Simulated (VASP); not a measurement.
# Ti3Nb (Pm-3m) in VASP: single point with r2SCAN

Aim: the single point of Ti3Nb with r2SCAN.

Everything below comes from runs of VASP 6.6.1. Logs are shortened: lines on timing, memory, paths and dates and some standing lists are left out, and cuts for length are marked.

### 1 The cell of the first run

The structure is cubic, space group Pm-3m (No. 221). The conventional cell has a = 4.133 Å, b = 4.133 Å, c = 4.133 Å, α = 90.00°, β = 90.00°, γ = 90.00°. Ti (site symmetry 4/mmm) has 8 Ti at 2.92 Å and 4 Nb at 2.92 Å within 3.8 Å. Within 3.8 Å of Nb (site symmetry m-3m) lie 12 Ti at 2.92 Å.

### 2 Single point, r2SCAN

Input file POSCAR:

```
Ti3Nb
1.0
    4.1334330000      0.0000000000      0.0000000000
    0.0000000000      4.1334330000      0.0000000000
    0.0000000000      0.0000000000      4.1334330000
Ti Nb
3 1
Direct
    0.0000000000      0.5000000000      0.5000000000
    0.5000000000      0.0000000000      0.5000000000
    0.5000000000      0.5000000000      0.0000000000
    0.0000000000      0.0000000000      0.0000000000
```

Input file INCAR.step1:

```
  PREC = Accurate
  ENCUT = 550
  ISMEAR = -1
  SIGMA = 0.1
  LREAL = F
  LASPH = T
  NELM = 120
  NBANDS = 32
  GGA = PE
  ALGO = Normal
  EDIFF = 1E-5
  LWAVE = T
  LCHARG = F
  GGA_COMPAT = F
```

Input file INCAR.step2:

```
  PREC = Accurate
  ENCUT = 550
  EDIFF = 1E-6
  ISMEAR = -1
  SIGMA = 0.1
  LREAL = F
  LASPH = T
  NELM = 120
  ALGO = Normal
  ISIF = 2
  LWAVE = F
  LCHARG = F
  METAGGA = R2SCAN
  LMIXTAU = T
  NBANDS = 32
  ISTART = 1
  GGA_COMPAT = F
```

Input file KPOINTS:

```
Automatic mesh
0
Gamma
  6 6 6
```

Potentials or basis: VASP PAW PBE potentials, release 64 (Ti_sv, Nb_sv).

On the command line:

```
> cat potpaw_PBE.64/Ti_sv/POTCAR potpaw_PBE.64/Nb_sv/POTCAR > POTCAR
> cp INCAR.step1 INCAR
> mpirun -np 1 vasp_std > vasp.out
> cp INCAR.step2 INCAR
> mpirun -np 1 vasp_std > vasp.out
```

OUTCAR:

```text
PREC = Accurate
   ENCUT = 550
   EDIFF = 1E-6
   ISMEAR = -1
   LREAL = F
   LASPH = T
   NELM = 120
   ISIF = 2
   METAGGA = R2SCAN
   ISTART = 1

 ion  position               nearest neighbor table
   1  0.000  0.500  0.500-   4 2.92   4 2.92   4 2.92   4 2.92
   2  0.500  0.000  0.500-   4 2.92   4 2.92   4 2.92   4 2.92
   3  0.500  0.500  0.000-   4 2.92   4 2.92   4 2.92   4 2.92
   4  0.000  0.000  0.000-   1 2.92   2 2.92   3 2.92   1 2.92   2 2.92   1 2.92   3 2.92   1 2.92
                             2 2.92   3 2.92   2 2.92   3 2.92

  LATTYP: Found a simple cubic cell.
 ALAT       =     4.1334330000

  Lattice vectors:

 A1 = (   4.1334330000,   0.0000000000,   0.0000000000)
 A2 = (   0.0000000000,   4.1334330000,   0.0000000000)
 A3 = (   0.0000000000,   0.0000000000,   4.1334330000)

Analysis of symmetry for initial positions (statically):
=====================================================================
 Subroutine PRICEL returns:
 Original cell was already a primitive cell.

 Routine SETGRP: Setting up the symmetry group for a
 simple cubic supercell.

 Subroutine GETGRP returns: Found 48 space group operations
 (whereof 48 operations were pure point group operations)
 out of a pool of 48 trial point group operations.

The static configuration has the point symmetry O_h .

Analysis of symmetry for dynamics (positions and initial velocities):
=====================================================================
 Subroutine PRICEL returns:
 Original cell was already a primitive cell.

 Routine SETGRP: Setting up the symmetry group for a
 simple cubic supercell.

 Subroutine GETGRP returns: Found 48 space group operations
 (whereof 48 operations were pure point group operations)
 out of a pool of 48 trial point group operations.

The dynamic configuration has the point symmetry O_h .

 Subroutine INISYM returns: Found 48 space group operations
 (whereof 48 operations are pure point group operations),
 and found     1 'primitive' translations

----------------------------------------------------------------------------------------

                                     Primitive cell

  volume of cell :      70.6208

  direct lattice vectors                    reciprocal lattice vectors
     4.133433000  0.000000000  0.000000000     0.241929650  0.000000000  0.000000000
     0.000000000  4.133433000  0.000000000     0.000000000  0.241929650  0.000000000
     0.000000000  0.000000000  4.133433000     0.000000000  0.000000000  0.241929650

  length of vectors
     4.133433000  4.133433000  4.133433000     0.241929650  0.241929650  0.241929650

  position of ions in fractional coordinates (direct lattice)
     0.000000000  0.500000000  0.500000000
     0.500000000  0.000000000  0.500000000
     0.500000000  0.500000000  0.000000000
     0.000000000  0.000000000  0.000000000

  ion indices of the primitive-cell ions
   primitive index   ion index
                 1           1
                 2           2
                 3           3
                 4           4

----------------------------------------------------------------------------------------

 KPOINTS: Automatic mesh

Automatic generation of k-mesh.
 Grid dimensions read from file:
 generate k-points for:    6    6    6

 Generating k-lattice:

  Cartesian coordinates                     Fractional coordinates (reciprocal lattice)
     0.040321608  0.000000000  0.000000000     0.166666667  0.000000000  0.000000000
     0.000000000  0.040321608  0.000000000     0.000000000  0.166666667  0.000000000
     0.000000000  0.000000000  0.040321608     0.000000000  0.000000000  0.166666667

  Length of vectors
     0.040321608  0.040321608  0.040321608

  Shift w.r.t. Gamma in fractional coordinates (k-lattice)
     0.000000000  0.000000000  0.000000000

 Subroutine IBZKPT returns following result:
 ===========================================

 Found     20 irreducible k-points:

 Following reciprocal coordinates:
            Coordinates               Weight
  0.000000  0.000000  0.000000      1.000000
  0.166667  0.000000  0.000000      6.000000
  0.333333  0.000000  0.000000      6.000000
  0.500000  0.000000  0.000000      3.000000
  0.166667  0.166667  0.000000     12.000000
  0.333333  0.166667  0.000000     24.000000
[... 12 lines left out ...]
  0.500000  0.500000  0.333333      6.000000
  0.500000  0.500000  0.500000      1.000000
   k-points           NKPTS =     20   k-points in BZ     NKDIM =     20   number of bands    NBANDS=     32
   number of dos      NEDOS =    301   number of ions     NIONS =      4
   total plane-waves  NPLWV =  32768
   dimension x,y,z NGX =    32 NGY =   32 NGZ =   32
   dimension x,y,z NGXF=    64 NGYF=   64 NGZF=   64
   ions per type =               3   1
   NGX,Y,Z   is equivalent  to a cutoff of  12.87, 12.87, 12.87 a.u.
   NGXF,Y,Z  is equivalent  to a cutoff of  25.74, 25.74, 25.74 a.u.
 SYSTEM =  unknown system
   PREC   = accura    normal or accurate (medium, high low for compatibility)
   ISTART =      1    job   : 0-new  1-cont  2-samecut
   ICHARG =      0    charge: 1-file 2-atom 10-const
   ISPIN  =      1    spin polarized calculation?
   LNONCOLLINEAR =      F non collinear calculations
   LSORBIT =      F    spin-orbit coupling
   LASPH  =      T    aspherical Exc in radial PAW
   ENCUT  =  550.0 eV  40.42 Ry    6.36 a.u.   7.90  7.90  7.90*2*pi/ulx,y,z
   NELM   =    120;   NELMIN=  2; NELMDL=  0     # of ELM steps
   EDIFF  = 0.1E-05   stopping-criterion for ELM
   LREAL  =      F    real-space projection
   EDIFFG = 0.1E-04   stopping-criterion for IOM
   NSW    =      0    number of steps for IOM
   IBRION =     -1    ionic relax: 0-MD 1-quasi-New 2-CG
   NFREE  =      0    steps in history (QN), initial steepest desc. (CG)
   ISIF   =      2    stress and relaxation
   ISYM   =      2    0-nonsym 1-usesym 2-fastsym
   POTIM  = 0.5000    time-step for ionic-motion
   TEBEG  =    0.0;   TEEND  =   0.0 temperature during run
   PSTRESS=    0.0 pullay stress
   NELECT =      49.0000    total number of electrons
   NUPDOWN=      -1.0000    fix difference up-down
   EMIN   =  10.00;   EMAX   =-10.00  energy-range for DOS
   EFERMI =   0.00;   METHOD = LEGACY
   ISMEAR =    -1;   SIGMA  =   0.10  broadening in eV -4-tet -1-fermi 0-gaus
   EFERMI_NEDOS =   21; number of points for ismear=-14 and -15
   IALGO  =     38    algorithm
   IMIX   =      4    mixing-type and parameters
     AMIX     =   0.40;   BMIX     =  1.00
     AMIX_MAG =   1.60;   BMIX_MAG =  1.00
  volume/ion in A,a.u.               =      17.66       119.14
  Fermi-wavevector in a.u.,A,eV,Ry     =   1.449314  2.738807 28.579206  2.100512
  Thomas-Fermi vector in A             =   2.567055
   LORBIT       =      0    0 simple, 1 ext, 2 COOP (PROOUT), +10 PAW based schemes
   METAGGA = R2SCAN    functional components
   LHFCALC =     F    Hartree Fock is set to
   AEXX    =    0.0000 exact exchange contribution
   IVDW    =     0    specifies the selected vdW correction
   LEPSILON=     F    determine dielectric tensor
   LRPA    =     F    only Hartree local field effects (RPA)
 non-spin polarized calculation
  energy-cutoff  :      550.00
  volume of cell :       70.62
 maximum number of plane-waves:      2103
 NGX is ok and might be reduce to    32
   NGX = 15   NGY = 15   NGZ = 15

 number of electron      49.0000004 magnetization

 Free energy of the ion-electron system (eV)
  ---------------------------------------------------
  ext. energy  EPLUGINS =         0.00000000
  ---------------------------------------------------
  free energy    TOTEN  =       -63.43596693 eV

  energy without entropy =      -63.25198331  energy(sigma->0) =      -63.34397512

 E-fermi :   9.0357     XC(G=0): -12.6909

 val. band max:        8.9904107292   @ k =   0.5000   0.5000   0.0000
 cond. band min:       9.0675685096   @ k =   0.3333   0.3333   0.1667
 fundamental gap:      0.0771577804
 Fermi energy:         9.0356628914

 k-point     1 :       0.0000    0.0000    0.0000
  band No.  band energies     occupation
      1     -50.0991      2.00000
      2     -49.9761      2.00000
      3     -49.9761      2.00000
      4     -47.1757      2.00000
      5     -25.4914      2.00000
      6     -25.4914      2.00000
[... 24 lines left out ...]
     31      12.0001      0.00000
     32      12.7426      0.00000

 k-point     2 :       0.1667    0.0000    0.0000
  band No.  band energies     occupation
      1     -50.0915      2.00000
      2     -49.9831      2.00000
      3     -49.9760      2.00000
      4     -47.1763      2.00000
      5     -25.4709      2.00000
      6     -25.4709      2.00000
[... 24 lines left out ...]
     31      11.8317      0.00000
     32      12.4653      0.00000

 k-point     3 :       0.3333    0.0000    0.0000
  band No.  band energies     occupation
      1     -50.0719      2.00000
      2     -50.0017      2.00000
      3     -49.9758      2.00000
      4     -47.1774      2.00000
      5     -25.4196      2.00000
      6     -25.4196      2.00000
[... 24 lines left out ...]
     31      11.6586      0.00000
     32      12.0272      0.00000

 k-point     4 :       0.5000    0.0000    0.0000
  band No.  band energies     occupation
      1     -50.0561      2.00000
      2     -50.0170      2.00000
      3     -49.9757      2.00000
      4     -47.1779      2.00000
      5     -25.3819      2.00000
      6     -25.3819      2.00000
[... 514 lines left out ...]
     31      10.1386      0.00003
     32      10.2209      0.00001

 k-point    19 :       0.5000    0.5000    0.3333
  band No.  band energies     occupation
      1     -50.0152      2.00000
      2     -50.0152      2.00000
      3     -50.0151      2.00000
      4     -47.1775      2.00000
      5     -25.5714      2.00000
      6     -25.4779      2.00000
[... 24 lines left out ...]
     31       9.9484      0.00022
     32       9.9803      0.00016

 k-point    20 :       0.5000    0.5000    0.5000
  band No.  band energies     occupation
      1     -50.0150      2.00000
      2     -50.0150      2.00000
      3     -50.0150      2.00000
      4     -47.1772      2.00000
      5     -25.6050      2.00000
      6     -25.4906      2.00000
[... 24 lines left out ...]
     31       9.8271      0.00073
     32       9.8271      0.00073

------------------------ aborting loop because EDIFF is reached ----------------------------------------

  FORCE on cell =-STRESS in cart. coord.  units (eV):
  Direction    XX          YY          ZZ          XY          YZ          ZX
  --------------------------------------------------------------------------------------
  -------------------------------------------------------------------------------------
  Total       -0.1368202     -0.1368202     -0.1368202     -0.0000000     -0.0000000      0.0000000
  in kB       -3.1040460     -3.1040460     -3.1040460     -0.0000000     -0.0000000      0.0000000
  external PRESSURE =      -3.1040460 kB  Pullay stress =       0.0000000 kB

 VOLUME and BASIS-vectors are now :
 -----------------------------------------------------------------------------
  energy-cutoff  :      550.00
  volume of cell :       70.62
      direct lattice vectors                 reciprocal lattice vectors
     4.133433000  0.000000000  0.000000000     0.241929650  0.000000000  0.000000000
     0.000000000  4.133433000  0.000000000     0.000000000  0.241929650  0.000000000
     0.000000000  0.000000000  4.133433000     0.000000000  0.000000000  0.241929650

 POSITION                                       TOTAL-FORCE (eV/Angst)
 -----------------------------------------------------------------------------------
      0.00000      2.06672      2.06672         0.000000      0.000000      0.000000
      2.06672      0.00000      2.06672         0.000000      0.000000      0.000000
      2.06672      2.06672      0.00000         0.000000      0.000000      0.000000
      0.00000      0.00000      0.00000         0.000000      0.000000      0.000000
 -----------------------------------------------------------------------------------
    total drift:                                0.000000     -0.000000     -0.000000

  FREE ENERGIE OF THE ION-ELECTRON SYSTEM (eV)
  ---------------------------------------------------
  free  energy   TOTEN  =       -63.4359669347 eV

  energy  without entropy=      -63.2519833123  energy(sigma->0) =      -63.34397512
```

It took 2.4 min on 1 thread of Intel Xeon (Emerald Rapids), shared host; peak memory 0.21 GiB.

What came out:

| Item | Value |
| --- | --- |
| Free energy | -63.4360 eV |
| Pressure | -0.3 GPa |
| Band gap on the k mesh | zero (an odd number of electrons rules out a gap without spin polarisation) |

Caveat: the PAW data sets were made with another functional, which shifts forces and pressure a little.

The gap in the log of VASP goes by the Fermi energy; the results here count the filled bands.